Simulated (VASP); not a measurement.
# NaHg3 (Pm-3m) in VASP: notebook

Runs on NaHg3. Level: PBEsol+D3(BJ). Tasks: single point.

All numbers are computed with VASP 6.6.1; they aren't measurements. Logs are shortened: lines on timing, memory, paths and dates and some standing lists are left out, and cuts for length are marked.

## Step 1: The cell of the first run

It takes space group Pm-3m (No. 221, cubic). Conventional cell: a = 4.717 Å, b = 4.717 Å, c = 4.717 Å, α = 90.00°, β = 90.00°, γ = 90.00°. Within 4.4 Å of Na (site symmetry m-3m) lie 12 Hg at 3.34 Å. Hg (site symmetry 4/mmm) has 4 Na at 3.34 Å and 8 Hg at 3.34 Å within 4.4 Å.

## Step 2: Single point, PBEsol+D3(BJ)

The input, INCAR:

```
SYSTEM = NaHg3
PREC     = Accurate       ! precision mode
ENCUT    = 500            ! plane-wave cutoff, eV
EDIFF    = 1E-6           ! SCF threshold, eV
ISMEAR   = -1             ! smearing method
SIGMA    = 0.1            ! smearing width, eV
LREAL    = .FALSE.        ! projectors in reciprocal space
LASPH    = .TRUE.         ! aspherical terms in the spheres
NELM     = 120            ! most SCF steps
ALGO     = Normal         ! electronic algorithm
ISIF     = 2              ! what is computed and relaxed
LWAVE    = .FALSE.        ! write WAVECAR
LCHARG   = .FALSE.        ! write CHGCAR
GGA      = PS             ! functional
IVDW     = 12             ! dispersion correction
NBANDS   = 30             ! bands
GGA_COMPAT= .FALSE.
```

The input, KPOINTS:

```
regular mesh
0
G
  5 5 5
  0 0 0
```

The input, POSCAR:

```
NaHg3
1.0
    4.7167184089      0.0000000000      0.0000000000
    0.0000000000      4.7167184089      0.0000000000
    0.0000000000      0.0000000000      4.7167184089
Na Hg
1 3
Direct
    0.0000000000      0.0000000000      0.0000000000
    0.0000000000      0.5000000000      0.5000000000
    0.5000000000      0.0000000000      0.5000000000
    0.5000000000      0.5000000000      0.0000000000
```

Potentials or basis: VASP PAW PBE potentials, release 64 (Na_pv, Hg).

Started as:

```
$ cat potpaw_PBE.64/Na_pv/POTCAR potpaw_PBE.64/Hg/POTCAR > POTCAR
$ mpirun -np 1 vasp_std > vasp.out
```

OUTCAR:

```text
SYSTEM = NaHg3
   PREC = Accurate
   ENCUT = 500
   EDIFF = 1E-6
   ISMEAR = -1
   LREAL = .FALSE.
   LASPH = .TRUE.
   NELM = 120
   ISIF = 2
   GGA = PS
   IVDW = 12
 IVDW          = 12

 ion  position               nearest neighbor table
   1  0.000  0.000  0.000-
   2  0.000  0.500  0.500-   3 3.34   4 3.34   4 3.34   3 3.34   3 3.34   4 3.34   4 3.34   3 3.34

   3  0.500  0.000  0.500-   2 3.34   4 3.34   4 3.34   2 3.34   4 3.34   4 3.34   2 3.34   2 3.34

   4  0.500  0.500  0.000-   2 3.34   3 3.34   2 3.34   3 3.34   3 3.34   3 3.34   2 3.34   2 3.34

  LATTYP: Found a simple cubic cell.
 ALAT       =     4.7167184089

  Lattice vectors:

 A1 = (   4.7167184089,   0.0000000000,   0.0000000000)
 A2 = (   0.0000000000,   4.7167184089,   0.0000000000)
 A3 = (   0.0000000000,   0.0000000000,   4.7167184089)

Analysis of symmetry for initial positions (statically):
=====================================================================
 Subroutine PRICEL returns:
 Original cell was already a primitive cell.

 Routine SETGRP: Setting up the symmetry group for a
 simple cubic supercell.

 Subroutine GETGRP returns: Found 48 space group operations
 (whereof 48 operations were pure point group operations)
 out of a pool of 48 trial point group operations.

The static configuration has the point symmetry O_h .

Analysis of symmetry for dynamics (positions and initial velocities):
=====================================================================
 Subroutine PRICEL returns:
 Original cell was already a primitive cell.

 Routine SETGRP: Setting up the symmetry group for a
 simple cubic supercell.

 Subroutine GETGRP returns: Found 48 space group operations
 (whereof 48 operations were pure point group operations)
 out of a pool of 48 trial point group operations.

The dynamic configuration has the point symmetry O_h .

 Subroutine INISYM returns: Found 48 space group operations
 (whereof 48 operations are pure point group operations),
 and found     1 'primitive' translations

----------------------------------------------------------------------------------------

                                     Primitive cell

  volume of cell :     104.9349

  direct lattice vectors                    reciprocal lattice vectors
     4.716718409  0.000000000  0.000000000     0.212011808  0.000000000  0.000000000
     0.000000000  4.716718409  0.000000000     0.000000000  0.212011808  0.000000000
     0.000000000  0.000000000  4.716718409     0.000000000  0.000000000  0.212011808

  length of vectors
     4.716718409  4.716718409  4.716718409     0.212011808  0.212011808  0.212011808

  position of ions in fractional coordinates (direct lattice)
     0.000000000  0.000000000  0.000000000
     0.000000000  0.500000000  0.500000000
     0.500000000  0.000000000  0.500000000
     0.500000000  0.500000000  0.000000000

  ion indices of the primitive-cell ions
   primitive index   ion index
                 1           1
                 2           2
                 3           3
                 4           4

----------------------------------------------------------------------------------------

 KPOINTS: regular mesh

Automatic generation of k-mesh.
 Grid dimensions read from file:
 generate k-points for:    5    5    5

 Generating k-lattice:

  Cartesian coordinates                     Fractional coordinates (reciprocal lattice)
     0.042402362  0.000000000  0.000000000     0.200000000  0.000000000  0.000000000
     0.000000000  0.042402362  0.000000000     0.000000000  0.200000000  0.000000000
     0.000000000  0.000000000  0.042402362     0.000000000  0.000000000  0.200000000

  Length of vectors
     0.042402362  0.042402362  0.042402362

  Shift w.r.t. Gamma in fractional coordinates (k-lattice)
     0.000000000  0.000000000  0.000000000

 Subroutine IBZKPT returns following result:
 ===========================================

 Found     10 irreducible k-points:

 Following reciprocal coordinates:
            Coordinates               Weight
  0.000000  0.000000  0.000000      1.000000
  0.200000  0.000000  0.000000      6.000000
  0.400000  0.000000  0.000000      6.000000
  0.200000  0.200000  0.000000     12.000000
  0.400000  0.200000  0.000000     24.000000
  0.400000  0.400000  0.000000     12.000000
  0.200000  0.200000  0.200000      8.000000
  0.400000  0.200000  0.200000     24.000000
  0.400000  0.400000  0.200000     24.000000
  0.400000  0.400000  0.400000      8.000000
   k-points           NKPTS =     10   k-points in BZ     NKDIM =     10   number of bands    NBANDS=     30
   number of dos      NEDOS =    301   number of ions     NIONS =      4
   total plane-waves  NPLWV =  46656
   dimension x,y,z NGX =    36 NGY =   36 NGZ =   36
   dimension x,y,z NGXF=    72 NGYF=   72 NGZF=   72
   ions per type =               1   3
   NGX,Y,Z   is equivalent  to a cutoff of  12.69, 12.69, 12.69 a.u.
   NGXF,Y,Z  is equivalent  to a cutoff of  25.38, 25.38, 25.38 a.u.
 SYSTEM =  NaHg3
   PREC   = accura    normal or accurate (medium, high low for compatibility)
   ISTART =      0    job   : 0-new  1-cont  2-samecut
   ICHARG =      2    charge: 1-file 2-atom 10-const
   ISPIN  =      1    spin polarized calculation?
   LNONCOLLINEAR =      F non collinear calculations
   LSORBIT =      F    spin-orbit coupling
   LASPH  =      T    aspherical Exc in radial PAW
   ENCUT  =  500.0 eV  36.75 Ry    6.06 a.u.   8.60  8.60  8.60*2*pi/ulx,y,z
   NELM   =    120;   NELMIN=  2; NELMDL= -5     # of ELM steps
   EDIFF  = 0.1E-05   stopping-criterion for ELM
   LREAL  =      F    real-space projection
   EDIFFG = 0.1E-04   stopping-criterion for IOM
   NSW    =      0    number of steps for IOM
   IBRION =     -1    ionic relax: 0-MD 1-quasi-New 2-CG
   NFREE  =      0    steps in history (QN), initial steepest desc. (CG)
   ISIF   =      2    stress and relaxation
   ISYM   =      2    0-nonsym 1-usesym 2-fastsym
   POTIM  = 0.5000    time-step for ionic-motion
   TEBEG  =    0.0;   TEEND  =   0.0 temperature during run
   PSTRESS=    0.0 pullay stress
   NELECT =      43.0000    total number of electrons
   NUPDOWN=      -1.0000    fix difference up-down
   EMIN   =  10.00;   EMAX   =-10.00  energy-range for DOS
   EFERMI =   0.00;   METHOD = LEGACY
   ISMEAR =    -1;   SIGMA  =   0.10  broadening in eV -4-tet -1-fermi 0-gaus
   EFERMI_NEDOS =   21; number of points for ismear=-14 and -15
   IALGO  =     38    algorithm
   IMIX   =      4    mixing-type and parameters
     AMIX     =   0.40;   BMIX     =  1.00
     AMIX_MAG =   1.60;   BMIX_MAG =  1.00
  volume/ion in A,a.u.               =      26.23       177.03
  Fermi-wavevector in a.u.,A,eV,Ry     =   1.215974  2.297858 20.117483  1.478593
  Thomas-Fermi vector in A             =   2.351344
   LORBIT       =      0    0 simple, 1 ext, 2 COOP (PROOUT), +10 PAW based schemes
   GGA     = PS    functional components
   LHFCALC =     F    Hartree Fock is set to
   AEXX    =    0.0000 exact exchange contribution
   IVDW    =    12    specifies the selected vdW correction
   LEPSILON=     F    determine dielectric tensor
   LRPA    =     F    only Hartree local field effects (RPA)
 non-spin polarized calculation
  energy-cutoff  :      500.00
  volume of cell :      104.93
 maximum number of plane-waves:      2674
 NGX is ok and might be reduce to    36
   NGX = 17   NGY = 17   NGZ = 17

 number of electron      43.0000011 magnetization

 Free energy of the ion-electron system (eV)
  ---------------------------------------------------
  ext. energy  EPLUGINS =         0.00000000
  ---------------------------------------------------
  free energy    TOTEN  =        -3.82667927 eV

  energy without entropy =       -3.79203999  energy(sigma->0) =       -3.80935963

 E-fermi :   1.6849     XC(G=0):  -9.7139

 val. band max:        1.6152985281   @ k =   0.4000   0.4000   0.4000
 cond. band min:       1.9853643340   @ k =   0.4000   0.2000   0.2000
 fundamental gap:      0.3700658059
 Fermi energy:         1.6848806410

 k-point     1 :       0.0000    0.0000    0.0000
  band No.  band energies     occupation
      1     -22.5090      2.00000
      2     -22.5090      2.00000
      3     -22.5090      2.00000
      4      -6.1990      2.00000
      5      -5.6540      2.00000
      6      -5.6540      2.00000
[... 22 lines left out ...]
     29       9.5317      0.00000
     30       9.5317      0.00000

 k-point     2 :       0.2000    0.0000    0.0000
  band No.  band energies     occupation
      1     -22.5099      2.00000
      2     -22.5091      2.00000
      3     -22.5091      2.00000
      4      -5.9691      2.00000
      5      -5.6247      2.00000
      6      -5.5550      2.00000
[... 22 lines left out ...]
     29       8.4206      0.00000
     30       9.5330      0.00000

 k-point     3 :       0.4000    0.0000    0.0000
  band No.  band energies     occupation
      1     -22.5111      2.00000
      2     -22.5091      2.00000
      3     -22.5091      2.00000
      4      -5.5832      2.00000
      5      -5.5710      2.00000
      6      -5.4521      2.00000
[... 22 lines left out ...]
     29      10.2590      0.00000
     30      10.2690      0.00000

 k-point     4 :       0.2000    0.2000    0.0000
  band No.  band energies     occupation
      1     -22.5099      2.00000
      2     -22.5097      2.00000
      3     -22.5091      2.00000
      4      -5.8079      2.00000
      5      -5.5702      2.00000
      6      -5.4905      2.00000
[... 154 lines left out ...]
     29       9.0560      0.00000
     30       9.6735      0.00000

 k-point     9 :       0.4000    0.4000    0.2000
  band No.  band energies     occupation
      1     -22.5107      2.00000
      2     -22.5106      2.00000
      3     -22.5097      2.00000
      4      -5.5907      2.00000
      5      -5.4169      2.00000
      6      -5.3959      2.00000
[... 22 lines left out ...]
     29      10.1664      0.00000
     30      11.0540      0.00000

 k-point    10 :       0.4000    0.4000    0.4000
  band No.  band energies     occupation
      1     -22.5105      2.00000
      2     -22.5104      2.00000
      3     -22.5104      2.00000
      4      -5.6788      2.00000
      5      -5.5685      2.00000
      6      -5.5685      2.00000
[... 22 lines left out ...]
     29      12.5217      0.00000
     30      12.5956      0.00000

------------------------ aborting loop because EDIFF is reached ----------------------------------------

 Edisp (eV)   -1.29817

 E8    (eV) :    -0.8877

  FORCE on cell =-STRESS in cart. coord.  units (eV):
  Direction    XX          YY          ZZ          XY          YZ          ZX
  --------------------------------------------------------------------------------------
  -------------------------------------------------------------------------------------
  Total      -2.90096    -2.90096    -2.90096     0.00000     0.00000     0.00000
  in kB     -44.29275   -44.29275   -44.29275     0.00000     0.00000     0.00000
  external pressure =      -44.29 kB  Pullay stress =        0.00 kB

 VOLUME and BASIS-vectors are now :
 -----------------------------------------------------------------------------
  energy-cutoff  :      500.00
  volume of cell :      104.93
      direct lattice vectors                 reciprocal lattice vectors
     4.716718409  0.000000000  0.000000000     0.212011808  0.000000000  0.000000000
     0.000000000  4.716718409  0.000000000     0.000000000  0.212011808  0.000000000
     0.000000000  0.000000000  4.716718409     0.000000000  0.000000000  0.212011808

 POSITION                                       TOTAL-FORCE (eV/Angst)
 -----------------------------------------------------------------------------------
      0.00000      0.00000      0.00000         0.000000      0.000000      0.000000
      0.00000      2.35836      2.35836         0.000000      0.000000      0.000000
      2.35836      0.00000      2.35836         0.000000      0.000000      0.000000
      2.35836      2.35836      0.00000         0.000000      0.000000      0.000000
 -----------------------------------------------------------------------------------
    total drift:                                0.000000      0.000000      0.000000

  FREE ENERGIE OF THE ION-ELECTRON SYSTEM (eV)
  ---------------------------------------------------
  free  energy   TOTEN  =        -5.1248443305 eV

  energy  without entropy=       -5.0902050526  energy(sigma->0) =       -5.10752469
```

Wall time 16 s (1 thread of Intel Xeon 8481C, shared host); peak memory 0.21 GiB.

What came out:

```yaml
Free_energy: -5.1248 eV
Pressure: -4.4 GPa
Band_gap_on_the_k_mesh: zero (an odd number of electrons rules out a gap without spin polarisation)
Dispersion_energy_per_atom: -0.325 eV
```

Caveat: three body term missing; the cell stands under tension; the PAW data sets were made with another functional, which shifts forces and pressure a little; spin-orbit coupling is left out, which moves the levels of the heavy elements.

## Step 3: Single point, PBEsol+D3(BJ)

This run uses another cell than the first one, of 23.74 Å³/atom.

The input, INCAR:

```
ALGO = Normal
EDIFF = 1E-6
ENCUT = 500
GGA = PS
GGA_COMPAT = False
ISIF = 2
ISMEAR = -1
IVDW = 12
LASPH = True
LCHARG = False
LREAL = False
LWAVE = False
NBANDS = 30
NELM = 120
PREC = Accurate
SIGMA = 0.1
```

The input, KPOINTS:

```
k-points
0
Gamma
  5 5 5
```

The input, POSCAR:

```
NaHg3
1.0
    4.5619590733      0.0000000000      0.0000000000
    0.0000000000      4.5619590733      0.0000000000
    0.0000000000      0.0000000000      4.5619590733
Na Hg
1 3
Direct
    0.0000000000      0.0000000000      0.0000000000
    0.0000000000      0.5000000000      0.5000000000
    0.5000000000      0.0000000000      0.5000000000
    0.5000000000      0.5000000000      0.0000000000
```

Potentials or basis: VASP PAW PBE potentials, release 64 (Na_pv, Hg).

Started as:

```
$ cat potpaw_PBE.64/Na_pv/POTCAR potpaw_PBE.64/Hg/POTCAR > POTCAR
$ mpirun -np 1 vasp_std > vasp.out
```

Run time: 20 s. Hardware: 1 thread of Intel Xeon 8481C, shared host; peak memory 0.22 GiB.

The run converged. Its results:

```yaml
Free_energy: -5.3643 eV
Pressure: -3.3 GPa
Band_gap_on_the_k_mesh: zero (an odd number of electrons rules out a gap without spin polarisation)
Dispersion_energy_per_atom: -0.360 eV
```

Levels at points of the mesh, in eV from the Fermi level:
```tsv
k point	band 19	band 20	band 21	band 22	band 23	band 24
(0.00, 0.00, 0.00)	-5.88	-0.14	-0.14	0.25	0.25	0.25
```

Caveat: three body term missing; the cell stands under tension; the PAW data sets were made with another functional, which shifts forces and pressure a little; spin-orbit coupling is left out, which moves the levels of the heavy elements.

The gap in the log of VASP goes by the Fermi energy; the results here count the filled bands.